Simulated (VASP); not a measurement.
# TePd (P1) in VASP: notebook

The runs below take TePd through single point, with PBEsol.

Program: VASP 6.6.1. These are calculated values, not measurements. Logs are shortened: lines on timing, memory, paths and dates and some standing lists are left out, and cuts for length are marked.

### 1 The cell of the first run

The typed cell holds 4 atoms: a = 4.152 Å, b = 4.152 Å, c = 5.672 Å, α = 90.00°, β = 90.00°, γ = 120.00°.

### 2 Single point, PBEsol

Contents of INCAR:

```
  PREC = Accurate
  ENCUT = 500
  EDIFF = 1E-6
  ISMEAR = -1
  SIGMA = 0.02
  LREAL = F
  LASPH = T
  NELM = 120
  ALGO = Normal
  ISIF = 2
  LWAVE = F
  LCHARG = F
  GGA = PS
  NBANDS = 24
  GGA_COMPAT = F
```

Contents of KPOINTS:

```
Automatic mesh
0
Gamma
  3 3 2
```

Contents of POSCAR:

```
TePd
1.0
    4.1521000000      0.0000000000      0.0000000000
   -2.0760500000      3.5958240000      0.0000000000
    0.0000000000      0.0000000000      5.6719000000
Te Pd
2 2
Direct
    0.3761904807      0.7100673870      0.2715276509
    0.6620679771      0.3046460420      0.7532731415
   -0.0099119089     -0.0424411832     -0.0132923639
    0.0376658924      0.0478977697      0.4896944996
```

Potentials or basis: VASP PAW PBE potentials, release 64 (Te, Pd).

Command:

```sh
$ cat potpaw_PBE.64/Te/POTCAR potpaw_PBE.64/Pd/POTCAR > POTCAR
$ mpirun -np 1 vasp_std > vasp.out
```

OUTCAR:

```text
PREC = Accurate
   ENCUT = 500
   EDIFF = 1E-6
   ISMEAR = -1
   LREAL = F
   LASPH = T
   NELM = 120
   ISIF = 2
   GGA = PS

 ion  position               nearest neighbor table
   1  0.376  0.710  0.272-   4 2.68   4 2.68   4 2.73   3 2.75   3 2.81   3 3.15   2 3.47   2 3.64

   2  0.662  0.305  0.753-   3 2.70   4 2.71   4 2.73   3 2.76   3 2.77   4 3.06   1 3.47   1 3.64

   3  0.990  0.958  0.987-   2 2.70   1 2.75   2 2.76   2 2.77   1 2.81   4 2.84   4 2.87   1 3.15

   4  0.038  0.048  0.490-   1 2.68   1 2.68   2 2.71   1 2.73   2 2.73   3 2.84   3 2.87   2 3.06

  LATTYP: Found a hexagonal cell.
 ALAT       =     4.1521000000
 C/A-ratio  =     1.3660316466

  Lattice vectors:

 A1 = (   4.1521000000,   0.0000000000,   0.0000000000)
 A2 = (  -2.0760500000,   3.5958240000,   0.0000000000)
 A3 = (   0.0000000000,   0.0000000000,   5.6719000000)

Analysis of symmetry for initial positions (statically):
=====================================================================
 Subroutine PRICEL returns:
 Original cell was already a primitive cell.

 Routine SETGRP: Setting up the symmetry group for a
 hexagonal supercell.

 Subroutine GETGRP returns: Found  1 space group operations
 (whereof  1 operations were pure point group operations)
 out of a pool of 24 trial point group operations.

The static configuration has the point symmetry C_1 .

Analysis of symmetry for dynamics (positions and initial velocities):
=====================================================================
 Subroutine PRICEL returns:
 Original cell was already a primitive cell.

 Routine SETGRP: Setting up the symmetry group for a
 hexagonal supercell.

 Subroutine GETGRP returns: Found  1 space group operations
 (whereof  1 operations were pure point group operations)
 out of a pool of 24 trial point group operations.

The dynamic configuration has the point symmetry C_1 .

 Subroutine INISYM returns: Found  1 space group operations
 (whereof  1 operations are pure point group operations),
 and found     1 'primitive' translations

----------------------------------------------------------------------------------------

                                     Primitive cell

  volume of cell :      84.6827

  direct lattice vectors                    reciprocal lattice vectors
[... 74 lines left out ...]
   ENCUT  =  500.0 eV  36.75 Ry    6.06 a.u.   7.57  7.57 10.34*2*pi/ulx,y,z
   NELM   =    120;   NELMIN=  2; NELMDL= -5     # of ELM steps
   EDIFF  = 0.1E-05   stopping-criterion for ELM
   LREAL  =      F    real-space projection
   EDIFFG = 0.1E-04   stopping-criterion for IOM
   NSW    =      0    number of steps for IOM
   IBRION =     -1    ionic relax: 0-MD 1-quasi-New 2-CG
   NFREE  =      0    steps in history (QN), initial steepest desc. (CG)
   ISIF   =      2    stress and relaxation
   ISYM   =      2    0-nonsym 1-usesym 2-fastsym
   POTIM  = 0.5000    time-step for ionic-motion
   TEBEG  =    0.0;   TEEND  =   0.0 temperature during run
   PSTRESS=    0.0 pullay stress
   NELECT =      32.0000    total number of electrons
   NUPDOWN=      -1.0000    fix difference up-down
   EMIN   =  10.00;   EMAX   =-10.00  energy-range for DOS
   EFERMI =   0.00;   METHOD = LEGACY
   ISMEAR =    -1;   SIGMA  =   0.02  broadening in eV -4-tet -1-fermi 0-gaus
   EFERMI_NEDOS =   21; number of points for ismear=-14 and -15
   IALGO  =     38    algorithm
   IMIX   =      4    mixing-type and parameters
     AMIX     =   0.40;   BMIX     =  1.00
     AMIX_MAG =   1.60;   BMIX_MAG =  1.00
  volume/ion in A,a.u.               =      21.17       142.87
  Fermi-wavevector in a.u.,A,eV,Ry     =   1.183568  2.236619 19.059494  1.400833
  Thomas-Fermi vector in A             =   2.319800
   LORBIT       =      0    0 simple, 1 ext, 2 COOP (PROOUT), +10 PAW based schemes
   GGA     = PS    functional components
   LHFCALC =     F    Hartree Fock is set to
   AEXX    =    0.0000 exact exchange contribution
   IVDW    =     0    specifies the selected vdW correction
   LEPSILON=     F    determine dielectric tensor
   LRPA    =     F    only Hartree local field effects (RPA)
 non-spin polarized calculation
  energy-cutoff  :      500.00
  volume of cell :       84.68
 maximum number of plane-waves:      2166
 NGX is ok and might be reduce to    30
   NGX = 15   NGY = 15   NGZ = 21

 number of electron      31.9999999 magnetization

 Free energy of the ion-electron system (eV)
  ---------------------------------------------------
  ext. energy  EPLUGINS =         0.00000000
  ---------------------------------------------------
  free energy    TOTEN  =       -20.14537931 eV

  energy without entropy =      -20.13934543  energy(sigma->0) =      -20.14236237

 E-fermi :   9.0603     XC(G=0): -11.2753

 val. band max:        9.0300537099   @ k =   0.0000   0.0000   0.0000
 cond. band min:       9.0610560289   @ k =   0.3333  -0.0000   0.5000
 fundamental gap:      0.0310023189
 Fermi energy:         9.0602781780

 k-point     1 :       0.0000    0.0000    0.0000
  band No.  band energies     occupation
      1      -4.4917      2.00000
      2      -2.0780      2.00000
      3       2.4487      2.00000
      4       3.4491      2.00000
      5       3.7107      2.00000
      6       4.5716      2.00000
[... 259 lines left out ...]
     23      16.8682      0.00000
     24      17.0673      0.00000

------------------------ aborting loop because EDIFF is reached ----------------------------------------

  FORCE on cell =-STRESS in cart. coord.  units (eV):
  Direction    XX          YY          ZZ          XY          YZ          ZX
  --------------------------------------------------------------------------------------
  -------------------------------------------------------------------------------------
  Total        0.3123753      2.2873033     -0.9507476      0.0258243      0.1574073      0.2470261
  in kB        5.9100679     43.2752458    -17.9879239      0.4885902      2.9781091      4.6736770
  external PRESSURE =      10.3991299 kB  Pullay stress =       0.0000000 kB

 VOLUME and BASIS-vectors are now :
 -----------------------------------------------------------------------------
  energy-cutoff  :      500.00
  volume of cell :       84.68
      direct lattice vectors                 reciprocal lattice vectors
     4.152100000  0.000000000  0.000000000     0.240841984  0.139050187  0.000000000
    -2.076050000  3.595824000  0.000000000     0.000000000  0.278100374  0.000000000
     0.000000000  0.000000000  5.671900000     0.000000000  0.000000000  0.176307763

 POSITION                                       TOTAL-FORCE (eV/Angst)
 -----------------------------------------------------------------------------------
      0.08785      2.55328      1.54008        -0.042111      0.094180     -0.083498
      2.11651      1.09545      4.27249         0.019025      0.042879     -0.267823
      2.12300      3.44321      5.59651         0.004237      0.207713      0.216506
      0.05695      0.17223      2.77750         0.018850     -0.344772      0.134815
 -----------------------------------------------------------------------------------
    total drift:                                0.000246      0.000028     -0.000024

  FREE ENERGIE OF THE ION-ELECTRON SYSTEM (eV)
  ---------------------------------------------------
  free  energy   TOTEN  =       -20.1453793135 eV

  energy  without entropy=      -20.1393454298  energy(sigma->0) =      -20.14236237
```

OSZICAR:

```text
N       E                     dE             d eps       ncg     rms          rms(c)
DAV:   1     0.160662058385E+03    0.16066E+03   -0.13579E+04   480   0.114E+03
DAV:   2    -0.142652371475E+02   -0.17493E+03   -0.16413E+03   560   0.236E+02
DAV:   3    -0.204030939487E+02   -0.61379E+01   -0.60057E+01   584   0.446E+01
DAV:   4    -0.204815923757E+02   -0.78498E-01   -0.78482E-01   608   0.523E+00
DAV:   5    -0.204835553846E+02   -0.19630E-02   -0.19630E-02   584   0.810E-01    0.165E+01
DAV:   6    -0.202484763320E+02    0.23508E+00   -0.86733E-01   560   0.891E+00    0.954E+00
DAV:   7    -0.202613604864E+02   -0.12884E-01   -0.48517E-01   544   0.102E+01    0.438E+00
DAV:   8    -0.201686811308E+02    0.92679E-01   -0.34440E-01   544   0.964E+00    0.166E+00
DAV:   9    -0.201466515495E+02    0.22030E-01   -0.61868E-02   552   0.365E+00    0.754E-01
DAV:  10    -0.201461759081E+02    0.47564E-03   -0.39443E-03   592   0.439E-01    0.444E-01
DAV:  11    -0.201454253421E+02    0.75057E-03   -0.30828E-03   552   0.447E-01    0.156E-01
DAV:  12    -0.201453828347E+02    0.42507E-04   -0.14503E-04   600   0.122E-01    0.920E-02
DAV:  13    -0.201453812018E+02    0.16329E-05   -0.14095E-05   568   0.233E-02    0.372E-02
DAV:  14    -0.201453796442E+02    0.15576E-05   -0.25944E-06   536   0.126E-02    0.177E-02
DAV:  15    -0.201453793135E+02    0.33068E-06   -0.38214E-07   304   0.479E-03
   1 F= -.20145379E+02 E0= -.20142362E+02  d E =-.603388E-02
```

stdout:

```text
POSCAR found type information on POSCAR TePd
 POSCAR found :  2 types and       4 ions
 scaLAPACK will be used
 -----------------------------------------------------------------------------
|                                                                             |
|                                                                             |
|     You enforced a specific xc type in the INCAR file but a different       |
|     I HOPE YOU KNOW WHAT YOU ARE DOING!                                     |
|                                                                             |
 -----------------------------------------------------------------------------

 LDA part: xc-table for (Slater+PW92), standard interpolation
 POSCAR, INCAR and KPOINTS ok, starting setup
 FFT: planning ... GRIDC
 FFT: planning ... GRID_SOFT
 FFT: planning ... GRID
 WAVECAR not read
 entering main loop
```

It took 13 s on 1 thread of AMD EPYC 9R45 (Zen 5), shared host; peak memory 0.16 GiB.

Results:

```yaml
Free_energy: -20.1454 eV
Pressure: 1.0 GPa
Largest_force: 0.371 eV/Å
Band_gap_on_the_k_mesh: zero (bands 16 and 17 overlap by 1.28 eV)
```

Forces in eV/Å, atoms in the order of the input:
```
Te  -0.042  0.094 -0.083
Te   0.019  0.043 -0.268
Pd   0.004  0.208  0.217
Pd   0.019 -0.345  0.135
```

Stress tensor (GPa, compression positive):
```
 0.59  0.05  0.47
 0.05  4.33  0.30
 0.47  0.30 -1.80
```

Caveat: the k points lie up to 0.58 Å⁻¹ apart, too coarse for converged energies and pressures of a metal; the PAW data sets were made with another functional, which shifts forces and pressure a little; spin-orbit coupling is left out, which moves the levels of the heavy elements.

### 3 Single point, PBEsol

Contents of INCAR:

```
PREC = Accurate
ENCUT = 500
EDIFF = 1E-6
ISMEAR = -1
SIGMA = 0.02
LREAL = False
LASPH = True
NELM = 120
ALGO = Normal
ISIF = 2
LWAVE = False
LCHARG = True
GGA = PS
LELF = True
LVHAR = True
NBANDS = 24
GGA_COMPAT = False
```

KPOINTS is that of step 2.

Contents of POSCAR:

```
TePd
1.0
    4.1521000000      0.0000000000      0.0000000000
   -2.0760500000      3.5958240000      0.0000000000
    0.0000000000      0.0000000000      5.6719000000
Te Pd
2 2
Direct
    0.3762362149      0.7085953521      0.2679448566
    0.6637597708      0.3068089087      0.7524783545
   -0.0089024761     -0.0407704343     -0.0122611864
    0.0349190254      0.0455359516      0.4930409347
```

Potentials or basis: VASP PAW PBE potentials, release 64 (Te, Pd).

Command:

```sh
$ cat potpaw_PBE.64/Te/POTCAR potpaw_PBE.64/Pd/POTCAR > POTCAR
$ mpirun -np 1 vasp_std > vasp.out
```

OUTCAR:

```text
PREC = Accurate
   ENCUT = 500
   EDIFF = 1E-6
   ISMEAR = -1
   LREAL = False
   LASPH = True
   NELM = 120
   ISIF = 2
   GGA = PS

 ion  position               nearest neighbor table
   1  0.376  0.709  0.268-   4 2.69   4 2.70   3 2.73   4 2.75   3 2.80   3 3.13   2 3.49   2 3.63

   2  0.664  0.307  0.752-   3 2.70   4 2.71   4 2.72   3 2.76   3 2.77   4 3.04   1 3.49   1 3.63

   3  0.991  0.959  0.988-   2 2.70   1 2.73   2 2.76   2 2.77   1 2.80   4 2.82   4 2.88   1 3.13

[... 454 lines left out ...]
  FORCE on cell =-STRESS in cart. coord.  units (eV):
  Direction    XX          YY          ZZ          XY          YZ          ZX
  --------------------------------------------------------------------------------------
  -------------------------------------------------------------------------------------
  Total        0.1926681      2.1025784     -0.9816916      0.0235796      0.1286391      0.2218682
  in kB        3.6452351     39.7802944    -18.5733769      0.4461200      2.4338225      4.1976943
  external PRESSURE =       8.2840509 kB  Pullay stress =       0.0000000 kB

 VOLUME and BASIS-vectors are now :
 -----------------------------------------------------------------------------
  energy-cutoff  :      500.00
  volume of cell :       84.68
      direct lattice vectors                 reciprocal lattice vectors
     4.152100000  0.000000000  0.000000000     0.240841984  0.139050187  0.000000000
    -2.076050000  3.595824000  0.000000000     0.000000000  0.278100374  0.000000000
     0.000000000  0.000000000  5.671900000     0.000000000  0.000000000  0.176307763

 POSITION                                       TOTAL-FORCE (eV/Angst)
 -----------------------------------------------------------------------------------
      0.09109      2.54798      1.51976        -0.060456      0.102679      0.029184
      2.11905      1.10323      4.26798         0.018262      0.032059     -0.262805
      2.12373      3.44922      5.60236        -0.007393      0.229291      0.214501
      0.05045      0.16374      2.79648         0.049586     -0.364028      0.019120
 -----------------------------------------------------------------------------------
    total drift:                                0.000077     -0.000045     -0.000332

  FREE ENERGIE OF THE ION-ELECTRON SYSTEM (eV)
  ---------------------------------------------------
  free  energy   TOTEN  =       -20.1536227915 eV

  energy  without entropy=      -20.1482531854  energy(sigma->0) =      -20.15093799
```

OSZICAR:

```text
N       E                     dE             d eps       ncg     rms          rms(c)
DAV:   1     0.160714800228E+03    0.16071E+03   -0.13576E+04   480   0.114E+03
DAV:   2    -0.142642636222E+02   -0.17498E+03   -0.16434E+03   560   0.236E+02
DAV:   3    -0.204079050703E+02   -0.61436E+01   -0.60046E+01   592   0.446E+01
DAV:   4    -0.204871660601E+02   -0.79261E-01   -0.79245E-01   608   0.526E+00
DAV:   5    -0.204891355254E+02   -0.19695E-02   -0.19694E-02   584   0.813E-01    0.164E+01
DAV:   6    -0.202525294439E+02    0.23661E+00   -0.81535E-01   560   0.866E+00    0.950E+00
DAV:   7    -0.202575181864E+02   -0.49887E-02   -0.42880E-01   560   0.950E+00    0.422E+00
DAV:   8    -0.201785840503E+02    0.78934E-01   -0.34831E-01   536   0.933E+00    0.166E+00
DAV:   9    -0.201548264687E+02    0.23758E-01   -0.66491E-02   552   0.371E+00    0.733E-01
DAV:  10    -0.201542745814E+02    0.55189E-03   -0.39250E-03   592   0.433E-01    0.384E-01
DAV:  11    -0.201536464012E+02    0.62818E-03   -0.24613E-03   552   0.388E-01    0.126E-01
DAV:  12    -0.201536234738E+02    0.22927E-04   -0.93114E-05   576   0.957E-02    0.644E-02
DAV:  13    -0.201536227915E+02    0.68234E-06   -0.93717E-06   568   0.184E-02
   1 F= -.20153623E+02 E0= -.20150938E+02  d E =-.536961E-02
```

stdout:

```text
POSCAR found type information on POSCAR TePd
 POSCAR found :  2 types and       4 ions
 scaLAPACK will be used
 -----------------------------------------------------------------------------
|                                                                             |
|                                                                             |
|     You enforced a specific xc type in the INCAR file but a different       |
|     I HOPE YOU KNOW WHAT YOU ARE DOING!                                     |
|                                                                             |
 -----------------------------------------------------------------------------

 LDA part: xc-table for (Slater+PW92), standard interpolation
 POSCAR, INCAR and KPOINTS ok, starting setup
 FFT: planning ... GRIDC
 FFT: planning ... GRID_SOFT
 FFT: planning ... GRID
 WAVECAR not read
 entering main loop
```

It took 12 s on 1 thread of AMD EPYC 9R45 (Zen 5), shared host; peak memory 0.16 GiB.

Results:

```
Free energy            : -20.1536 eV
Pressure               : 0.8 GPa
Largest force          : 0.368 eV/Å
Band gap on the k mesh : zero (bands 16 and 17 overlap by 1.28 eV)
```

Forces on the atoms (eV/Å):
```
Te  -0.060  0.103  0.029
Te   0.018  0.032 -0.263
Pd  -0.007  0.229  0.215
Pd   0.050 -0.364  0.019
```

Caveat: the k points lie up to 0.58 Å⁻¹ apart, too coarse for converged energies and pressures of a metal; the PAW data sets were made with another functional, which shifts forces and pressure a little; spin-orbit coupling is left out, which moves the levels of the heavy elements.

(Continued in part 2 of 2.)
